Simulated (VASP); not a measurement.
# YbAl3 (Pm-3m) in VASP: further runs

The runs below take YbAl3 through single point, with PBEsol.

Program: VASP 6.6.1. These are calculated values, not measurements. Logs are shortened: lines on timing, memory, paths and dates and some standing lists are left out, and cuts for length are marked.

## 1. The cell of the first run

It takes space group Pm-3m (No. 221, cubic). Conventional cell: a = 4.122 Å, b = 4.122 Å, c = 4.122 Å, α = 90.00°, β = 90.00°, γ = 90.00°. Within 3.8 Å of Yb (site symmetry m-3m) lie 12 Al at 2.91 Å. Al (site symmetry 4/mmm) has 4 Yb at 2.91 Å and 8 Al at 2.91 Å within 3.8 Å.

## 2. Single point, PBEsol (17.50 Å³/atom)

Input file INCAR:

```
SYSTEM = YbAl3
PREC     = Accurate       ! precision mode
ENCUT    = 520            ! plane-wave cutoff, eV
EDIFF    = 1E-7           ! SCF threshold, eV
ISMEAR   = 0              ! smearing method
SIGMA    = 0.05           ! smearing width, eV
LREAL    = .False.        ! projectors in reciprocal space
LASPH    = .True.         ! aspherical terms in the spheres
NELM     = 60             ! most SCF steps
ALGO     = Fast           ! electronic algorithm
ISIF     = 2              ! what is computed and relaxed
LWAVE    = .False.        ! write WAVECAR
LCHARG   = .True.         ! write CHGCAR
GGA      = PS             ! functional
LELF     = .True.         ! ELF
LVHAR    = .True.       
NBANDS   = 24             ! bands
```

Input file KPOINTS:

```
Automatic mesh
0
Gamma
  10 10 10
  0 0 0
```

Input file POSCAR:

```
YbAl3
1.0
    4.1216281362      0.0000000000      0.0000000000
    0.0000000000      4.1216281362      0.0000000000
    0.0000000000      0.0000000000      4.1216281362
Yb Al
1 3
Direct
    0.0000000000      0.0000000000      0.0000000000
    0.0000000000      0.5000000000      0.5000000000
    0.5000000000      0.5000000000      0.0000000000
    0.5000000000      0.0000000000      0.5000000000
```

Potentials or basis: VASP PAW PBE potentials, release 64 (Yb, Al).

The run is started by

```console
> cat potpaw_PBE.64/Yb/POTCAR potpaw_PBE.64/Al/POTCAR > POTCAR
> mpirun -np 1 vasp_std > vasp.out
```

OUTCAR:

```text
SYSTEM = YbAl3
   PREC = Accurate
   ENCUT = 520
   EDIFF = 1E-7
   ISMEAR = 0
   LREAL = .False.
   LASPH = .True.
   NELM = 60
   ISIF = 2
   GGA = PS

 ion  position               nearest neighbor table
   1  0.000  0.000  0.000-   2 2.91   3 2.91   4 2.91   2 2.91   4 2.91   2 2.91   3 2.91   2 2.91
                             3 2.91   4 2.91   4 2.91   3 2.91
   2  0.000  0.500  0.500-   1 2.91   3 2.91   4 2.91   1 2.91   3 2.91   1 2.91   4 2.91   1 2.91
                             3 2.91   4 2.91   3 2.91   4 2.91
   3  0.500  0.500  0.000-   1 2.91   2 2.91   4 2.91   2 2.91   4 2.91   1 2.91   4 2.91   4 2.91
                             1 2.91   2 2.91   2 2.91   1 2.91
   4  0.500  0.000  0.500-   1 2.91   2 2.91   3 2.91   1 2.91   3 2.91   2 2.91   3 2.91   3 2.91
                             1 2.91   2 2.91   1 2.91   2 2.91

  LATTYP: Found a simple cubic cell.
 ALAT       =     4.1216281362

  Lattice vectors:

 A1 = (   4.1216281362,   0.0000000000,   0.0000000000)
 A2 = (   0.0000000000,   4.1216281362,   0.0000000000)
 A3 = (   0.0000000000,   0.0000000000,   4.1216281362)

Analysis of symmetry for initial positions (statically):
=====================================================================
 Subroutine PRICEL returns:
 Original cell was already a primitive cell.

 Routine SETGRP: Setting up the symmetry group for a
 simple cubic supercell.

 Subroutine GETGRP returns: Found 48 space group operations
 (whereof 48 operations were pure point group operations)
 out of a pool of 48 trial point group operations.

The static configuration has the point symmetry O_h .

Analysis of symmetry for dynamics (positions and initial velocities):
=====================================================================
 Subroutine PRICEL returns:
 Original cell was already a primitive cell.

 Routine SETGRP: Setting up the symmetry group for a
 simple cubic supercell.

 Subroutine GETGRP returns: Found 48 space group operations
 (whereof 48 operations were pure point group operations)
 out of a pool of 48 trial point group operations.

The dynamic configuration has the point symmetry O_h .

 Subroutine INISYM returns: Found 48 space group operations
 (whereof 48 operations are pure point group operations),
 and found     1 'primitive' translations

----------------------------------------------------------------------------------------

                                     Primitive cell

  volume of cell :      70.0175

  direct lattice vectors                    reciprocal lattice vectors
     4.121628136  0.000000000  0.000000000     0.242622567  0.000000000  0.000000000
     0.000000000  4.121628136  0.000000000     0.000000000  0.242622567  0.000000000
     0.000000000  0.000000000  4.121628136     0.000000000  0.000000000  0.242622567

  length of vectors
     4.121628136  4.121628136  4.121628136     0.242622567  0.242622567  0.242622567

  position of ions in fractional coordinates (direct lattice)
     0.000000000  0.000000000  0.000000000
     0.000000000  0.500000000  0.500000000
     0.500000000  0.500000000  0.000000000
     0.500000000  0.000000000  0.500000000

  ion indices of the primitive-cell ions
   primitive index   ion index
                 1           1
                 2           2
                 3           3
                 4           4

----------------------------------------------------------------------------------------

 KPOINTS: Automatic mesh

Automatic generation of k-mesh.
 Grid dimensions read from file:
 generate k-points for:   10   10   10

 Generating k-lattice:

  Cartesian coordinates                     Fractional coordinates (reciprocal lattice)
     0.024262257  0.000000000  0.000000000     0.100000000  0.000000000  0.000000000
     0.000000000  0.024262257  0.000000000     0.000000000  0.100000000  0.000000000
     0.000000000  0.000000000  0.024262257     0.000000000  0.000000000  0.100000000

  Length of vectors
     0.024262257  0.024262257  0.024262257

  Shift w.r.t. Gamma in fractional coordinates (k-lattice)
     0.000000000  0.000000000  0.000000000

 Subroutine IBZKPT returns following result:
 ===========================================

 Found     56 irreducible k-points:

 Following reciprocal coordinates:
            Coordinates               Weight
  0.000000  0.000000  0.000000      1.000000
  0.100000  0.000000  0.000000      6.000000
  0.200000  0.000000  0.000000      6.000000
  0.300000  0.000000  0.000000      6.000000
  0.400000  0.000000  0.000000      6.000000
  0.500000  0.000000  0.000000      3.000000
[... 16 lines left out ...]
  0.200000  0.100000  0.100000     24.000000
  0.300000  0.100000  0.100000     24.000000
 [... further k-points ...]
   k-points           NKPTS =     56   k-points in BZ     NKDIM =     56   number of bands    NBANDS=     24
   number of dos      NEDOS =    301   number of ions     NIONS =      4
   total plane-waves  NPLWV =  32768
   dimension x,y,z NGX =    32 NGY =   32 NGZ =   32
   dimension x,y,z NGXF=    64 NGYF=   64 NGZF=   64
   ions per type =               1   3
   NGX,Y,Z   is equivalent  to a cutoff of  12.91, 12.91, 12.91 a.u.
   NGXF,Y,Z  is equivalent  to a cutoff of  25.81, 25.81, 25.81 a.u.
 SYSTEM =  YbAl3
   PREC   = accura    normal or accurate (medium, high low for compatibility)
   ISTART =      0    job   : 0-new  1-cont  2-samecut
   ICHARG =      2    charge: 1-file 2-atom 10-const
   ISPIN  =      1    spin polarized calculation?
   LNONCOLLINEAR =      F non collinear calculations
   LSORBIT =      F    spin-orbit coupling
   LASPH  =      T    aspherical Exc in radial PAW
   ENCUT  =  520.0 eV  38.22 Ry    6.18 a.u.   7.66  7.66  7.66*2*pi/ulx,y,z
   NELM   =     60;   NELMIN=  2; NELMDL= -5     # of ELM steps
   EDIFF  = 0.1E-06   stopping-criterion for ELM
   LREAL  =      F    real-space projection
   EDIFFG = 0.1E-05   stopping-criterion for IOM
   NSW    =      0    number of steps for IOM
   IBRION =     -1    ionic relax: 0-MD 1-quasi-New 2-CG
   NFREE  =      0    steps in history (QN), initial steepest desc. (CG)
   ISIF   =      2    stress and relaxation
   ISYM   =      2    0-nonsym 1-usesym 2-fastsym
   POTIM  = 0.5000    time-step for ionic-motion
   TEBEG  =    0.0;   TEEND  =   0.0 temperature during run
   PSTRESS=    0.0 pullay stress
   NELECT =      33.0000    total number of electrons
   NUPDOWN=      -1.0000    fix difference up-down
   EMIN   =  10.00;   EMAX   =-10.00  energy-range for DOS
   EFERMI =   0.00;   METHOD = LEGACY
   ISMEAR =     0;   SIGMA  =   0.05  broadening in eV -4-tet -1-fermi 0-gaus
   EFERMI_NEDOS =   21; number of points for ismear=-14 and -15
   IALGO  =     68    algorithm
   IMIX   =      4    mixing-type and parameters
     AMIX     =   0.40;   BMIX     =  1.00
     AMIX_MAG =   1.60;   BMIX_MAG =  1.00
  volume/ion in A,a.u.               =      17.50       118.13
  Fermi-wavevector in a.u.,A,eV,Ry     =   1.274023  2.407555 22.084094  1.623135
  Thomas-Fermi vector in A             =   2.406814
   LORBIT       =      0    0 simple, 1 ext, 2 COOP (PROOUT), +10 PAW based schemes
   GGA     = PS    functional components
   LHFCALC =     F    Hartree Fock is set to
   AEXX    =    0.0000 exact exchange contribution
   IVDW    =     0    specifies the selected vdW correction
   LEPSILON=     F    determine dielectric tensor
   LRPA    =     F    only Hartree local field effects (RPA)
 non-spin polarized calculation
 RMM-DIIS sequential band-by-band and
 Gauss-broadening in eV      SIGMA  =   0.05
  energy-cutoff  :      520.00
  volume of cell :       70.02
 maximum number of plane-waves:      1924
 NGX is ok and might be reduce to    32
   NGX = 15   NGY = 15   NGZ = 15

 number of electron      32.9999980 magnetization

 Free energy of the ion-electron system (eV)
  ---------------------------------------------------
  ext. energy  EPLUGINS =         0.00000000
  ---------------------------------------------------
  free energy    TOTEN  =       -17.68258028 eV

  energy without entropy =      -17.67913334  energy(sigma->0) =      -17.68085681

 E-fermi :   6.1636     XC(G=0): -10.8997

 val. band max:        6.1631693470   @ k =   0.5000   0.5000   0.0000
 cond. band min:       6.1718709111   @ k =   0.5000   0.4000   0.2000
 fundamental gap:      0.0087015642
 Fermi energy:         6.1635586148

 k-point     1 :       0.0000    0.0000    0.0000
  band No.  band energies     occupation
      1     -44.8252      2.00000
      2     -17.1381      2.00000
      3     -17.1381      2.00000
      4     -17.1381      2.00000
      5      -3.4585      2.00000
      6       3.7633      2.00000
[... 16 lines left out ...]
     23      11.6652      0.00000
     24      11.6652      0.00000

 k-point     2 :       0.1000    0.0000    0.0000
  band No.  band energies     occupation
      1     -44.8250      2.00000
      2     -17.1478      2.00000
      3     -17.1373      2.00000
      4     -17.1373      2.00000
      5      -3.3553      2.00000
      6       3.1688      2.00000
[... 16 lines left out ...]
     23      12.0852      0.00000
     24      12.0853      0.00000

 k-point     3 :       0.2000    0.0000    0.0000
  band No.  band energies     occupation
      1     -44.8247      2.00000
      2     -17.1728      2.00000
      3     -17.1353      2.00000
      4     -17.1353      2.00000
      5      -3.0507      2.00000
      6       2.1030      2.00000
[... 16 lines left out ...]
     23      13.0578      0.00000
     24      13.0870      0.00000
[... 514 lines left out ...]
 k-point    23 :       0.2000    0.1000    0.1000
  band No.  band energies     occupation
      1     -44.8244      2.00000
      2     -17.1709      2.00000
      3     -17.1444      2.00000
      4     -17.1431      2.00000
      5      -2.8534      2.00000
      6       2.2387      2.00000
[... 16 lines left out ...]
     23      11.9815      0.00000
     24      12.2029      0.00000

 k-point    24 :       0.3000    0.1000    0.1000
  band No.  band energies     occupation
      1     -44.8239      2.00000
      2     -17.2011      2.00000
      3     -17.1416      2.00000
      4     -17.1403      2.00000
      5      -2.3720      2.00000
      6       1.1365      2.00000
[... 16 lines left out ...]
     23      11.7980      0.00000
     24      12.9121      0.00000

 [... further k-points ...]
[... 5 lines left out ...]
  --------------------------------------------------------------------------------------
  -------------------------------------------------------------------------------------
  Total        1.5313088      1.5313088      1.5313088     -0.0000000      0.0000000     -0.0000000
  in kB       35.0402299     35.0402299     35.0402299     -0.0000000      0.0000000     -0.0000000
  external PRESSURE =      35.0402299 kB  Pullay stress =       0.0000000 kB

 VOLUME and BASIS-vectors are now :
 -----------------------------------------------------------------------------
  energy-cutoff  :      520.00
  volume of cell :       70.02
      direct lattice vectors                 reciprocal lattice vectors
     4.121628136  0.000000000  0.000000000     0.242622567  0.000000000  0.000000000
     0.000000000  4.121628136  0.000000000     0.000000000  0.242622567  0.000000000
     0.000000000  0.000000000  4.121628136     0.000000000  0.000000000  0.242622567

 POSITION                                       TOTAL-FORCE (eV/Angst)
 -----------------------------------------------------------------------------------
      0.00000      0.00000      0.00000         0.000000      0.000000      0.000000
      0.00000      2.06081      2.06081         0.000000      0.000000      0.000000
      2.06081      2.06081      0.00000         0.000000      0.000000      0.000000
      2.06081      0.00000      2.06081         0.000000      0.000000      0.000000
 -----------------------------------------------------------------------------------
    total drift:                                0.000000      0.000000      0.000000

  FREE ENERGIE OF THE ION-ELECTRON SYSTEM (eV)
  ---------------------------------------------------
  free  energy   TOTEN  =       -17.6825802751 eV

  energy  without entropy=      -17.6791333437  energy(sigma->0) =      -17.68085681
```

Wall time 3.8 min (1 thread of Intel Xeon 6975P-C, shared host); peak memory 0.26 GiB.

Results:

```
Free energy            : -17.6826 eV
Pressure               : 3.5 GPa
Band gap on the k mesh : zero (an odd number of electrons rules out a gap without spin polarisation)
```

Caveat: the cell stands under pressure; the PAW data sets were made with another functional, which shifts forces and pressure a little; spin-orbit coupling is left out, which moves the levels of the heavy elements. Spin polarisation is off, so any magnetic state and its effect on volume and gap are missing.

## 3. Single point, PBEsol (17.87 Å³/atom)

This run uses another cell than the first one, of 17.87 Å³/atom.

Input file INCAR:

```
SYSTEM = YbAl3
PREC = Accurate
ENCUT = 520
EDIFF = 1E-7
ISMEAR = 0
SIGMA = 0.05
LREAL = .FALSE.
LASPH = .TRUE.
NELM = 60
ALGO = Fast
ISIF = 2
LWAVE = .FALSE.
LCHARG = .FALSE.
GGA = PS
NBANDS = 24
```

Input file KPOINTS:

```
Automatic mesh
0
G
  10 10 10
  0 0 0
```

Input file POSCAR:

```
YbAl3
1.0
    4.1500540561      0.0000000000      0.0000000000
    0.0000000000      4.1500540561      0.0000000000
    0.0000000000      0.0000000000      4.1500540561
Yb Al
1 3
Direct
    0.0000000000      0.0000000000      0.0000000000
    0.0000000000      0.5000000000      0.5000000000
    0.5000000000      0.5000000000      0.0000000000
    0.5000000000      0.0000000000      0.5000000000
```

Potentials or basis: VASP PAW PBE potentials, release 64 (Yb, Al).

The run is started by

```console
> cat potpaw_PBE.64/Yb/POTCAR potpaw_PBE.64/Al/POTCAR > POTCAR
> mpirun -np 1 vasp_std > vasp.out
```

It took 3.5 min on 1 thread of Intel Xeon 6975P-C, shared host; peak memory 0.26 GiB.

Results (log left out):

| Property | Result |
| --- | --- |
| Free energy | -17.7065 eV |
| Pressure | 1.7 GPa |
| Band gap on the k mesh | zero (an odd number of electrons rules out a gap without spin polarisation) |

Levels at points of the mesh, in eV from the Fermi level:
```csv
k point,band 12,band 13,band 14,band 15,band 16,band 17,band 18,band 19,band 20,band 21
"(0.00, 0.00, 0.00)",-0.51,-0.51,-0.44,-0.18,-0.18,-0.18,1.65,2.75,2.75,2.75
"(0.50, 0.00, 0.00)",-0.54,-0.51,-0.46,-0.41,-0.41,1.41,1.88,1.88,2.09,3.47
"(0.50, 0.50, 0.00)",-0.43,-0.43,-0.43,-0.40,0.02,0.02,1.62,2.05,3.71,3.88
"(0.50, 0.50, 0.50)",-0.44,-0.44,-0.44,-0.40,-0.40,-0.40,-0.37,1.37,5.42,5.42
```

Caveat: the PAW data sets were made with another functional, which shifts forces and pressure a little; spin-orbit coupling is left out, which moves the levels of the heavy elements. Spin polarisation is off, so any magnetic state and its effect on volume and gap are missing.

(Part 1 of 2 ends here.)
